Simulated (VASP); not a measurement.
# ScB2 (P6/mmm) in VASP: further runs, part 2 of 2

VASP 6.6.1. The steps go on from the part before.

## (5) Single point, PBEsol

This run uses another cell than the first one, of 9.83 Å³/atom.

The input, INCAR:

```
SYSTEM = ScB2
ALGO     = Normal         ! electronic algorithm
EDIFF    = 1E-6           ! SCF threshold, eV
ENCUT    = 520            ! plane-wave cutoff, eV
GGA      = PS             ! functional
ISIF     = 2              ! what is computed and relaxed
ISMEAR   = -1             ! smearing method
LASPH    = .TRUE.         ! aspherical terms in the spheres
LCHARG   = .FALSE.        ! write CHGCAR
LREAL    = .FALSE.        ! projectors in reciprocal space
LWAVE    = .FALSE.        ! write WAVECAR
NBANDS   = 16             ! bands
NELM     = 60             ! most SCF steps
PREC     = Accurate       ! precision mode
SIGMA    = 0.05           ! smearing width, eV
```

The input, KPOINTS:

```
k-points
0
G
  16 16 12
  0 0 0
```

The input, POSCAR:

```
ScB2
1.0
    3.1260705231      0.0000000000      0.0000000000
   -1.5630352616      2.7072564870      0.0000000000
    0.0000000000      0.0000000000      3.4838401357
Sc B
1 2
Direct
    0.0000000000      0.0000000000      0.0000000000
    0.3333333333      0.6666666667      0.5000000000
    0.6666666667      0.3333333333      0.5000000000
```

Potentials or basis: VASP PAW PBE potentials, release 64 (Sc_sv, B).

On the command line:

```console
> cat potpaw_PBE.64/Sc_sv/POTCAR potpaw_PBE.64/B/POTCAR > POTCAR
> mpirun -np 1 vasp_std > vasp.out
```

OUTCAR:

```text
SYSTEM = ScB2
   EDIFF = 1E-6
   ENCUT = 520
   GGA = PS
   ISIF = 2
   ISMEAR = -1
   LASPH = .TRUE.
   LREAL = .FALSE.
   NELM = 60
   PREC = Accurate

 ion  position               nearest neighbor table
   1  0.000  0.000  0.000-   2 2.51   3 2.51   2 2.51   3 2.51   3 2.51   3 2.51   2 2.51   2 2.51
                             3 2.51   3 2.51   2 2.51   2 2.51
   2  0.333  0.667  0.500-   3 1.80   3 1.80   3 1.80   1 2.51   1 2.51   1 2.51   1 2.51   1 2.51
                             1 2.51
   3  0.667  0.333  0.500-   2 1.80   2 1.80   2 1.80   1 2.51   1 2.51   1 2.51   1 2.51   1 2.51
                             1 2.51

  LATTYP: Found a hexagonal cell.
[... 654 lines left out ...]
  --------------------------------------------------------------------------------------
  -------------------------------------------------------------------------------------
  Total        0.0944054      0.0944054      0.1195419     -0.0000000     -0.0000000     -0.0000000
  in kB        5.1300407      5.1300407      6.4959760     -0.0000000     -0.0000000     -0.0000000
  external PRESSURE =       5.5853525 kB  Pullay stress =       0.0000000 kB

 VOLUME and BASIS-vectors are now :
 -----------------------------------------------------------------------------
  energy-cutoff  :      520.00
  volume of cell :       29.48
      direct lattice vectors                 reciprocal lattice vectors
     3.126070523  0.000000000  0.000000000     0.319890416  0.184688818  0.000000000
    -1.563035262  2.707256487  0.000000000     0.000000000  0.369377636  0.000000000
     0.000000000  0.000000000  3.483840136     0.000000000  0.000000000  0.287039577

 POSITION                                       TOTAL-FORCE (eV/Angst)
 -----------------------------------------------------------------------------------
      0.00000      0.00000      0.00000         0.000000      0.000000      0.000000
     -0.00000      1.80484      1.74192        -0.000000     -0.000000      0.000000
      1.56304      0.90242      1.74192         0.000000      0.000000     -0.000000
 -----------------------------------------------------------------------------------
    total drift:                               -0.000000      0.000000     -0.000000

  FREE ENERGIE OF THE ION-ELECTRON SYSTEM (eV)
  ---------------------------------------------------
  free  energy   TOTEN  =       -23.3471141838 eV

  energy  without entropy=      -23.3394004341  energy(sigma->0) =      -23.34325731
```

stdout:

```text
POSCAR found type information on POSCAR ScB
 POSCAR found :  2 types and       3 ions
 scaLAPACK will be used
 -----------------------------------------------------------------------------
|                                                                             |
|                                                                             |
|     You enforced a specific xc type in the INCAR file but a different       |
|     I HOPE YOU KNOW WHAT YOU ARE DOING!                                     |
|                                                                             |
 -----------------------------------------------------------------------------

 LDA part: xc-table for (Slater+PW92), standard interpolation
 POSCAR, INCAR and KPOINTS ok, starting setup
 FFT: planning ... GRIDC
 FFT: planning ... GRID_SOFT
 FFT: planning ... GRID
 WAVECAR not read
 entering main loop
```

Run time: 30 s. Hardware: 1 thread of Intel Xeon Platinum 8559C (Emerald Rapids), shared host; peak memory 0.21 GiB.

Results:

| Quantity | Value |
| --- | --- |
| Free energy | -23.3471 eV |
| Pressure | 0.6 GPa |
| Band gap on the k mesh | zero (an odd number of electrons rules out a gap without spin polarisation) |

Caveat: the PAW data sets were made with another functional, which shifts forces and pressure a little.

## (6) Single point, PBEsol

This run uses another cell than the first one, of 9.78 Å³/atom.

The input, INCAR:

```
SYSTEM = ScB2
PREC = Accurate
ENCUT = 520
EDIFF = 1E-6
ISMEAR = -1
SIGMA = 0.05
LREAL = .FALSE.
LASPH = .TRUE.
NELM = 80
ALGO = Normal
ISIF = 2
LWAVE = .FALSE.
LCHARG = .FALSE.
GGA = PS
NBANDS = 16
```

The input, KPOINTS:

```
regular mesh
0
G
  16 16 12
  0 0 0
```

The input, POSCAR:

```
ScB2
1.0
    3.1214276152      0.0000000000      0.0000000000
   -1.5607138076      2.7032356108      0.0000000000
    0.0000000000      0.0000000000      3.4769457896
Sc B
1 2
Direct
    0.0000000000      0.0000000000      0.0000000000
    0.3333333333      0.6666666667      0.5000000000
    0.6666666667      0.3333333333      0.5000000000
```

Potentials or basis: VASP PAW PBE potentials, release 64 (Sc_sv, B).

On the command line:

```console
> cat potpaw_PBE.64/Sc_sv/POTCAR potpaw_PBE.64/B/POTCAR > POTCAR
> mpirun -np 1 vasp_std > vasp.out
```

It took 30 s on 1 thread of Intel Xeon Platinum 8559C (Emerald Rapids), shared host; peak memory 0.21 GiB.

The run converged. Its results:

| Item | Value |
| --- | --- |
| Free energy | -23.3460 eV |
| Pressure | 1.6 GPa |
| Band gap on the k mesh | zero (an odd number of electrons rules out a gap without spin polarisation) |

Stress tensor (GPa, compression positive):
```
1.52 0.00 0.00
0.00 1.52 0.00
0.00 0.00 1.66
```

Levels at points of the mesh, in eV from the Fermi level:
| k point | band 5 | band 6 | band 7 | band 8 | band 9 | band 10 | band 11 | band 12 | band 13 | band 14 |
| --- | --- | --- | --- | --- | --- | --- | --- | --- | --- | --- |
| (0.00, 0.00, 0.00) | -11.71 | -1.51 | -0.93 | -0.93 | -0.47 | 4.22 | 4.22 | 5.04 | 5.04 | 6.66 |
| (0.50, 0.00, 0.00) | -7.67 | -7.66 | -1.94 | -1.91 | -0.49 | 3.51 | 3.76 | 5.21 | 5.45 | 7.59 |
| (0.00, 0.00, 0.50) | -10.06 | -5.91 | 0.50 | 0.50 | 2.00 | 2.00 | 2.48 | 2.48 | 3.26 | 7.18 |
| (0.50, 0.00, 0.50) | -8.30 | -6.13 | -2.99 | -2.19 | -1.61 | 4.50 | 5.39 | 5.80 | 6.23 | 6.40 |

Caveat: the PAW data sets were made with another functional, which shifts forces and pressure a little.

## (7) The runs side by side

| cell | gap on the mesh (eV) | pressure (GPa) |
| --- | --- | --- |
| a = 3.095, b = 3.095, c = 3.438 Å, angles 90.0, 90.0, 120.0°, 3 atoms | none | 7.6 |
| a = 3.108, b = 3.108, c = 3.457 Å, angles 90.0, 90.0, 120.0°, 3 atoms | none | 4.6 |
| a = 3.117, b = 3.117, c = 3.470 Å, angles 90.0, 90.0, 120.0°, 3 atoms | none | 2.6 |
| a = 3.126, b = 3.126, c = 3.484 Å, angles 90.0, 90.0, 120.0°, 3 atoms | none | 0.6 |
| a = 3.121, b = 3.121, c = 3.477 Å, angles 90.0, 90.0, 120.0°, 3 atoms | none | 1.6 |

Alike in all rows: task single point; level PBEsol; potentials or basis VASP PAW PBE potentials, release 64 (Sc_sv, B); no spin polarisation; k mesh 16 × 16 × 12; cutoff (eV) 520; smearing fermi-dirac 0.05 eV.

Caveats: the PAW data sets were made with another functional, which shifts forces and pressure a little.

Total energies depend on the potentials used, so only differences within one code and one set of settings carry meaning.
